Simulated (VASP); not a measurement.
# CdAg (Cmmm) in VASP: further runs

One crystal, CdAg, is run at these levels: PBEsol; tasks: single point.

Program: VASP 6.6.1. These are calculated values, not measurements. Logs are shortened: lines on timing, memory, paths and dates and some standing lists are left out, and cuts for length are marked.

## Step 1: The cell of the first run

It takes space group Cmmm (No. 65, orthorhombic). The conventional cell has a = 3.260 Å, b = 4.655 Å, c = 4.693 Å, α = 90.00°, β = 90.00°, γ = 90.00°. Cd (site symmetry mmm) has 6 Cd at 2.84 to 3.26 Å and 4 Ag at 2.86 Å as nearest neighbours. Ag (site symmetry mmm) is surrounded by 6 Ag at 2.84 to 3.26 Å and 4 Cd at 2.86 Å.

The cell comes from a database or a generator and needn't be the stable form of this composition.

## Step 2: Single point, PBEsol (strain -0.030 along x and y, +0.000 along z, atoms carried along)

Input file INCAR:

```
PREC     = Accurate       # precision mode
ENCUT    = 520            # plane-wave cutoff, eV
EDIFF    = 1E-7           # SCF threshold, eV
ISMEAR   = 0              # smearing method
SIGMA    = 0.15           # smearing width, eV
LREAL    = F              # projectors in reciprocal space
LASPH    = T              # aspherical terms in the spheres
NELM     = 100            # most SCF steps
ALGO     = Normal         # electronic algorithm
ISIF     = 2              # what is computed and relaxed
LWAVE    = F              # write WAVECAR
LCHARG   = T              # write CHGCAR
GGA      = PS             # functional
LELF     = T              # ELF
LVHAR    = T            
NBANDS   = 18             # bands
```

Input file KPOINTS:

```
Automatic mesh
0
Gamma
  18 18 10
```

Input file POSCAR:

```
CdAg
1.0
    1.6302029520     -2.3273005039      0.0000000000
    1.6302029520      2.3273005039      0.0000000000
    0.0000000000      0.0000000000      4.6933522600
Cd Ag
1 1
Direct
    0.5000000000      0.5000000000      0.5000000000
    0.0000000000      0.0000000000      0.0000000000
```

Potentials or basis: VASP PAW PBE potentials, release 64 (Cd, Ag).

The run is started by

```
cat potpaw_PBE.64/Cd/POTCAR potpaw_PBE.64/Ag/POTCAR > POTCAR
mpirun -np 1 vasp_std > vasp.out
```

OUTCAR:

```text
PREC = Accurate
   ENCUT = 520
   EDIFF = 1E-7
   ISMEAR = 0
   LREAL = F
   LASPH = T
   NELM = 100
   ISIF = 2
   GGA = PS

 ion  position               nearest neighbor table
   1  0.500  0.500  0.500-   2 2.86   2 2.86   2 2.86   2 2.86   2 3.31   2 3.31   2 3.31   2 3.31

   2  0.000  0.000  0.000-   1 2.86   1 2.86   1 2.86   1 2.86   1 3.31   1 3.31   1 3.31   1 3.31

  LATTYP: Found a base centered orthorhombic cell.
 ALAT       =     3.2604059040
 B/A-ratio  =     1.4276139674
 C/A-ratio  =     1.4394993747

  Lattice vectors:

 A1 = (   1.6302029520,  -2.3273005039,   0.0000000000)
 A2 = (   1.6302029520,   2.3273005039,   0.0000000000)
 A3 = (   0.0000000000,   0.0000000000,   4.6933522600)

Analysis of symmetry for initial positions (statically):
=====================================================================
 Subroutine PRICEL returns:
 Original cell was already a primitive cell.

 Routine SETGRP: Setting up the symmetry group for a
 base centered orthorhombic supercell.

 Subroutine GETGRP returns: Found  8 space group operations
 (whereof  8 operations were pure point group operations)
 out of a pool of  8 trial point group operations.

The static configuration has the point symmetry D_2h.

Analysis of symmetry for dynamics (positions and initial velocities):
=====================================================================
 Subroutine PRICEL returns:
 Original cell was already a primitive cell.

 Routine SETGRP: Setting up the symmetry group for a
 base centered orthorhombic supercell.

 Subroutine GETGRP returns: Found  8 space group operations
 (whereof  8 operations were pure point group operations)
 out of a pool of  8 trial point group operations.

The dynamic configuration has the point symmetry D_2h.

 Subroutine INISYM returns: Found  8 space group operations
 (whereof  8 operations are pure point group operations),
 and found     1 'primitive' translations

----------------------------------------------------------------------------------------

                                     Primitive cell

  volume of cell :      35.6129

  direct lattice vectors                    reciprocal lattice vectors
     1.630202952 -2.327300504  0.000000000     0.306710278 -0.214841186  0.000000000
     1.630202952  2.327300504  0.000000000     0.306710278  0.214841186  0.000000000
     0.000000000  0.000000000  4.693352260     0.000000000  0.000000000  0.213067323

  length of vectors
     2.841459009  2.841459009  4.693352260     0.374470198  0.374470198  0.213067323

  position of ions in fractional coordinates (direct lattice)
     0.500000000  0.500000000  0.500000000
     0.000000000  0.000000000  0.000000000

  ion indices of the primitive-cell ions
   primitive index   ion index
                 1           1
                 2           2

----------------------------------------------------------------------------------------

 KPOINTS: Automatic mesh

Automatic generation of k-mesh.
 Grid dimensions read from file:
 generate k-points for:   18   18   10

 Generating k-lattice:

  Cartesian coordinates                     Fractional coordinates (reciprocal lattice)
     0.017039460 -0.011935621  0.000000000     0.055555556  0.000000000  0.000000000
     0.017039460  0.011935621  0.000000000     0.000000000  0.055555556  0.000000000
     0.000000000  0.000000000  0.021306732     0.000000000  0.000000000  0.100000000

  Length of vectors
     0.020803900  0.020803900  0.021306732

  Shift w.r.t. Gamma in fractional coordinates (k-lattice)
     0.000000000  0.000000000  0.000000000

 Subroutine IBZKPT returns following result:
 ===========================================

 Found    546 irreducible k-points:

 Following reciprocal coordinates:
            Coordinates               Weight
  0.000000  0.000000  0.000000      1.000000
  0.055556  0.000000  0.000000      4.000000
  0.111111  0.000000  0.000000      4.000000
  0.166667  0.000000  0.000000      4.000000
  0.222222  0.000000  0.000000      4.000000
  0.277778 -0.000000  0.000000      4.000000
[... 16 lines left out ...]
 -0.277778  0.055556  0.000000      4.000000
 -0.222222  0.055556  0.000000      4.000000
 [... further k-points ...]
   k-points           NKPTS =    546   k-points in BZ     NKDIM =    546   number of bands    NBANDS=     18
   number of dos      NEDOS =    301   number of ions     NIONS =      2
   total plane-waves  NPLWV =  20736
   dimension x,y,z NGX =    24 NGY =   24 NGZ =   36
   dimension x,y,z NGXF=    48 NGYF=   48 NGZF=   72
   ions per type =               1   1
   NGX,Y,Z   is equivalent  to a cutoff of  14.04, 14.04, 12.75 a.u.
   NGXF,Y,Z  is equivalent  to a cutoff of  28.08, 28.08, 25.50 a.u.
 SYSTEM =  unknown system
   PREC   = accura    normal or accurate (medium, high low for compatibility)
   ISTART =      0    job   : 0-new  1-cont  2-samecut
   ICHARG =      2    charge: 1-file 2-atom 10-const
   ISPIN  =      1    spin polarized calculation?
   LNONCOLLINEAR =      F non collinear calculations
   LSORBIT =      F    spin-orbit coupling
   LASPH  =      T    aspherical Exc in radial PAW
   ENCUT  =  520.0 eV  38.22 Ry    6.18 a.u.   5.28  5.28  8.73*2*pi/ulx,y,z
   NELM   =    100;   NELMIN=  2; NELMDL= -5     # of ELM steps
   EDIFF  = 0.1E-06   stopping-criterion for ELM
   LREAL  =      F    real-space projection
   EDIFFG = 0.1E-05   stopping-criterion for IOM
   NSW    =      0    number of steps for IOM
   IBRION =     -1    ionic relax: 0-MD 1-quasi-New 2-CG
   NFREE  =      0    steps in history (QN), initial steepest desc. (CG)
   ISIF   =      2    stress and relaxation
   ISYM   =      2    0-nonsym 1-usesym 2-fastsym
   POTIM  = 0.5000    time-step for ionic-motion
   TEBEG  =    0.0;   TEEND  =   0.0 temperature during run
   PSTRESS=    0.0 pullay stress
   NELECT =      23.0000    total number of electrons
   NUPDOWN=      -1.0000    fix difference up-down
   EMIN   =  10.00;   EMAX   =-10.00  energy-range for DOS
   EFERMI =   0.00;   METHOD = LEGACY
   ISMEAR =     0;   SIGMA  =   0.15  broadening in eV -4-tet -1-fermi 0-gaus
   EFERMI_NEDOS =   21; number of points for ismear=-14 and -15
   IALGO  =     38    algorithm
   IMIX   =      4    mixing-type and parameters
     AMIX     =   0.40;   BMIX     =  1.00
     AMIX_MAG =   1.60;   BMIX_MAG =  1.00
  volume/ion in A,a.u.               =      17.81       120.16
  Fermi-wavevector in a.u.,A,eV,Ry     =   1.415082  2.674118 27.245092  2.002458
  Thomas-Fermi vector in A             =   2.536558
   LORBIT       =      0    0 simple, 1 ext, 2 COOP (PROOUT), +10 PAW based schemes
   GGA     = PS    functional components
   LHFCALC =     F    Hartree Fock is set to
   AEXX    =    0.0000 exact exchange contribution
   IVDW    =     0    specifies the selected vdW correction
   LEPSILON=     F    determine dielectric tensor
   LRPA    =     F    only Hartree local field effects (RPA)
 non-spin polarized calculation
 Gauss-broadening in eV      SIGMA  =   0.15
  energy-cutoff  :      520.00
  volume of cell :       35.61
 maximum number of plane-waves:       974
 NGX is ok and might be reduce to    24
   NGX = 11   NGY = 11   NGZ = 17

 number of electron      23.0000013 magnetization

 Free energy of the ion-electron system (eV)
  ---------------------------------------------------
  ext. energy  EPLUGINS =         0.00000000
  ---------------------------------------------------
  free energy    TOTEN  =        -4.56584859 eV

  energy without entropy =       -4.56117162  energy(sigma->0) =       -4.56351011

 E-fermi :   6.0505     XC(G=0): -12.2316

 val. band max:        6.0487346170   @ k =  -0.3889   0.3333   0.3000
 cond. band min:       6.0506460783   @ k =  -0.4444   0.0556   0.2000
 fundamental gap:      0.0019114613
 Fermi energy:         6.0504906424

 k-point     1 :       0.0000    0.0000    0.0000
  band No.  band energies     occupation
      1      -3.8916      2.00000
      2      -3.7823      2.00000
      3      -3.0265      2.00000
      4      -2.7665      2.00000
      5      -2.7303      2.00000
      6      -2.4365      2.00000
[... 10 lines left out ...]
     17      23.1362      0.00000
     18      23.2906      0.00000

 k-point     2 :       0.0556    0.0000    0.0000
  band No.  band energies     occupation
      1      -3.8589      2.00000
      2      -3.7629      2.00000
      3      -2.9669      2.00000
      4      -2.7807      2.00000
      5      -2.7295      2.00000
      6      -2.4527      2.00000
[... 10 lines left out ...]
     17      23.0159      0.00000
     18      23.1202      0.00000

 k-point     3 :       0.1111    0.0000    0.0000
  band No.  band energies     occupation
      1      -3.8249      2.00000
      2      -3.6578      2.00000
      3      -2.8288      2.00000
      4      -2.7808      2.00000
      5      -2.7232      2.00000
      6      -2.4904      2.00000
[... 10 lines left out ...]
     17      22.5500      0.00000
     18      23.2204      0.00000

 k-point     4 :       0.1667    0.0000    0.0000
  band No.  band energies     occupation
      1      -3.8248      2.00000
      2      -3.4754      2.00000
      3      -2.9189      2.00000
      4      -2.7025      2.00000
      5      -2.5270      2.00000
      6      -2.4505      2.00000
[... 10 lines left out ...]
     17      21.4538      0.00000
     18      23.4358      0.00000

 k-point     5 :       0.2222    0.0000    0.0000
  band No.  band energies     occupation
      1      -3.8453      2.00000
      2      -3.2772      2.00000
      3      -3.0437      2.00000
      4      -2.6562      2.00000
      5      -2.5505      2.00000
      6      -1.9690      2.00000
[... 10 lines left out ...]
     17      19.8639      0.00000
     18      22.2970      0.00000

 k-point     6 :       0.2778   -0.0000    0.0000
  band No.  band energies     occupation
      1      -3.8822      2.00000
      2      -3.1814      2.00000
      3      -3.0979      2.00000
      4      -2.5802      2.00000
      5      -2.5625      2.00000
      6      -1.3608      2.00000
[... 10 lines left out ...]
     17      18.3014      0.00000
     18      21.2347      0.00000

 k-point     7 :       0.3333    0.0000    0.0000
  band No.  band energies     occupation
      1      -3.9275      2.00000
      2      -3.3098      2.00000
      3      -2.9553      2.00000
      4      -2.5679      2.00000
      5      -2.4818      2.00000
      6      -0.7063      2.00000
[... 10 lines left out ...]
     17      18.2018      0.00000
     18      20.3400      0.00000

 k-point     8 :       0.3889    0.0000    0.0000
  band No.  band energies     occupation
      1      -3.9701      2.00000
      2      -3.4123      2.00000
      3      -2.8552      2.00000
      4      -2.5699      2.00000
      5      -2.3825      2.00000
      6      -0.2342      2.00000
[... 10 lines left out ...]
     17      18.1803      0.00000
     18      19.6240      0.00000
[... 229 lines left out ...]
     17      16.9159      0.00000
     18      20.1418      0.00000

 k-point    20 :      -0.4444    0.0556    0.0000
  band No.  band energies     occupation
      1      -3.9424      2.00000
      2      -3.4678      2.00000
      3      -2.8331      2.00000
      4      -2.6037      2.00000
      5      -2.3805      2.00000
      6      -0.0587      2.00000
[... 10 lines left out ...]
     17      17.3971      0.00000
     18      20.0841      0.00000

 k-point    21 :      -0.3889    0.0556    0.0000
  band No.  band energies     occupation
      1      -3.9007      2.00000
      2      -3.3972      2.00000
      3      -2.9071      2.00000
      4      -2.6032      2.00000
      5      -2.4740      2.00000
      6      -0.2420      2.00000
[... 10 lines left out ...]
     17      18.0298      0.00000
     18      20.1268      0.00000

 k-point    22 :      -0.3333    0.0556    0.0000
  band No.  band energies     occupation
      1      -3.8494      2.00000
      2      -3.2900      2.00000
      3      -3.0080      2.00000
      4      -2.6018      2.00000
      5      -2.5945      2.00000
      6      -0.8233      2.00000
[... 10 lines left out ...]
     17      18.8068      0.00000
     18      20.1809      0.00000

 k-point    23 :      -0.2778    0.0556    0.0000
  band No.  band energies     occupation
      1      -3.8013      2.00000
      2      -3.1575      2.00000
      3      -3.1368      2.00000
      4      -2.7114      2.00000
      5      -2.5982      2.00000
      6      -1.4875      2.00000
[... 10 lines left out ...]
     17      19.6815      0.00000
     18      20.2074      0.00000

 k-point    24 :      -0.2222    0.0556    0.0000
  band No.  band energies     occupation
      1      -3.7702      2.00000
      2      -3.2970      2.00000
      3      -3.0167      2.00000
      4      -2.7932      2.00000
      5      -2.5891      2.00000
      6      -2.0683      2.00000
[... 10 lines left out ...]
     17      20.2275      0.00000
     18      21.3013      0.00000

 [... further k-points ...]

------------------------ aborting loop because EDIFF is reached ----------------------------------------

  FORCE on cell =-STRESS in cart. coord.  units (eV):
  Direction    XX          YY          ZZ          XY          YZ          ZX
  --------------------------------------------------------------------------------------
  -------------------------------------------------------------------------------------
  Total        0.6929697      0.9123009      0.1163834      0.0000000      0.0000000      0.0000000
  in kB       31.1757947     41.0432196      5.2359347      0.0000000      0.0000000      0.0000000
  external PRESSURE =      25.8183163 kB  Pullay stress =       0.0000000 kB

 VOLUME and BASIS-vectors are now :
 -----------------------------------------------------------------------------
  energy-cutoff  :      520.00
  volume of cell :       35.61
      direct lattice vectors                 reciprocal lattice vectors
     1.630202952 -2.327300504  0.000000000     0.306710278 -0.214841186  0.000000000
     1.630202952  2.327300504  0.000000000     0.306710278  0.214841186  0.000000000
     0.000000000  0.000000000  4.693352260     0.000000000  0.000000000  0.213067323

 POSITION                                       TOTAL-FORCE (eV/Angst)
 -----------------------------------------------------------------------------------
      1.63020      0.00000      2.34668        -0.000000      0.000000      0.000000
      0.00000      0.00000      0.00000         0.000000      0.000000      0.000000
 -----------------------------------------------------------------------------------
    total drift:                                0.000000      0.000000     -0.000000

  FREE ENERGIE OF THE ION-ELECTRON SYSTEM (eV)
  ---------------------------------------------------
  free  energy   TOTEN  =        -4.5658485943 eV

  energy  without entropy=       -4.5611716212  energy(sigma->0) =       -4.56351011
```

It took 1.7 min on 1 thread of Intel Xeon Platinum 8559C (Emerald Rapids), shared host; peak memory 0.45 GiB.

Results:

```
Free energy            : -4.5658 eV
Pressure               : 2.6 GPa
Band gap on the k mesh : none (metal or under the smearing width)
```

Stress tensor (GPa, compression positive):
```
3.12 0.00 0.00
0.00 4.10 0.00
0.00 0.00 0.52
```

Caveat: the PAW data sets were made with another functional, which shifts forces and pressure a little.

## Step 3: Single point, PBEsol (strain +0.000 along x and y, +0.030 along z, atoms carried along)

Input file INCAR:

```
PREC = Accurate
ENCUT = 520
EDIFF = 1E-7
ISMEAR = 0
SIGMA = 0.15
LREAL = False
LASPH = True
NELM = 100
ALGO = Normal
ISIF = 2
LWAVE = False
LCHARG = False
GGA = PS
NBANDS = 18
```

KPOINTS is that of step 2.

Input file POSCAR:

```
CdAg
1.0
    1.6806216000     -2.3992788700      0.0000000000
    1.6806216000      2.3992788700      0.0000000000
    0.0000000000      0.0000000000      4.8341528278
Cd Ag
1 1
Direct
    0.5000000000      0.5000000000      0.5000000000
    0.0000000000      0.0000000000      0.0000000000
```

Potentials or basis: VASP PAW PBE potentials, release 64 (Cd, Ag).

The run is started by

```
cat potpaw_PBE.64/Cd/POTCAR potpaw_PBE.64/Ag/POTCAR > POTCAR
mpirun -np 1 vasp_std > vasp.out
```

It took 1.7 min on 1 thread of Intel Xeon Platinum 8559C (Emerald Rapids), shared host; peak memory 0.48 GiB.

It converged, with:

* Free energy: -4.5330 eV
* Pressure: -5.1 GPa
* Band gap on the k mesh: none (metal or under the smearing width)

Stress tensor (GPa, compression positive):
```
-4.66  0.00  0.00
 0.00 -3.99  0.00
 0.00  0.00 -6.51
```

Levels at points of the mesh, in eV from the Fermi level:
```csv
k point,band 10,band 11,band 12,band 13,band 14,band 15
"(0.00, 0.00, 0.00)",-3.93,-3.83,-1.38,1.27,11.73,11.76
"(0.50, 0.00, 0.00)",-3.61,-2.28,-1.09,4.94,5.61,5.80
"(0.50, 0.50, 0.00)",-3.12,-1.41,1.29,4.80,4.93,5.04
"(0.00, 0.00, 0.50)",-4.14,-4.02,-3.84,8.78,9.17,13.45
"(0.50, 0.00, 0.50)",-3.48,-1.79,-0.78,0.69,2.19,11.00
"(0.50, 0.50, 0.50)",-3.12,0.92,1.18,1.91,3.08,7.13
```

Caveat: the PAW data sets were made with another functional, which shifts forces and pressure a little.

[end of part 1 of 2]
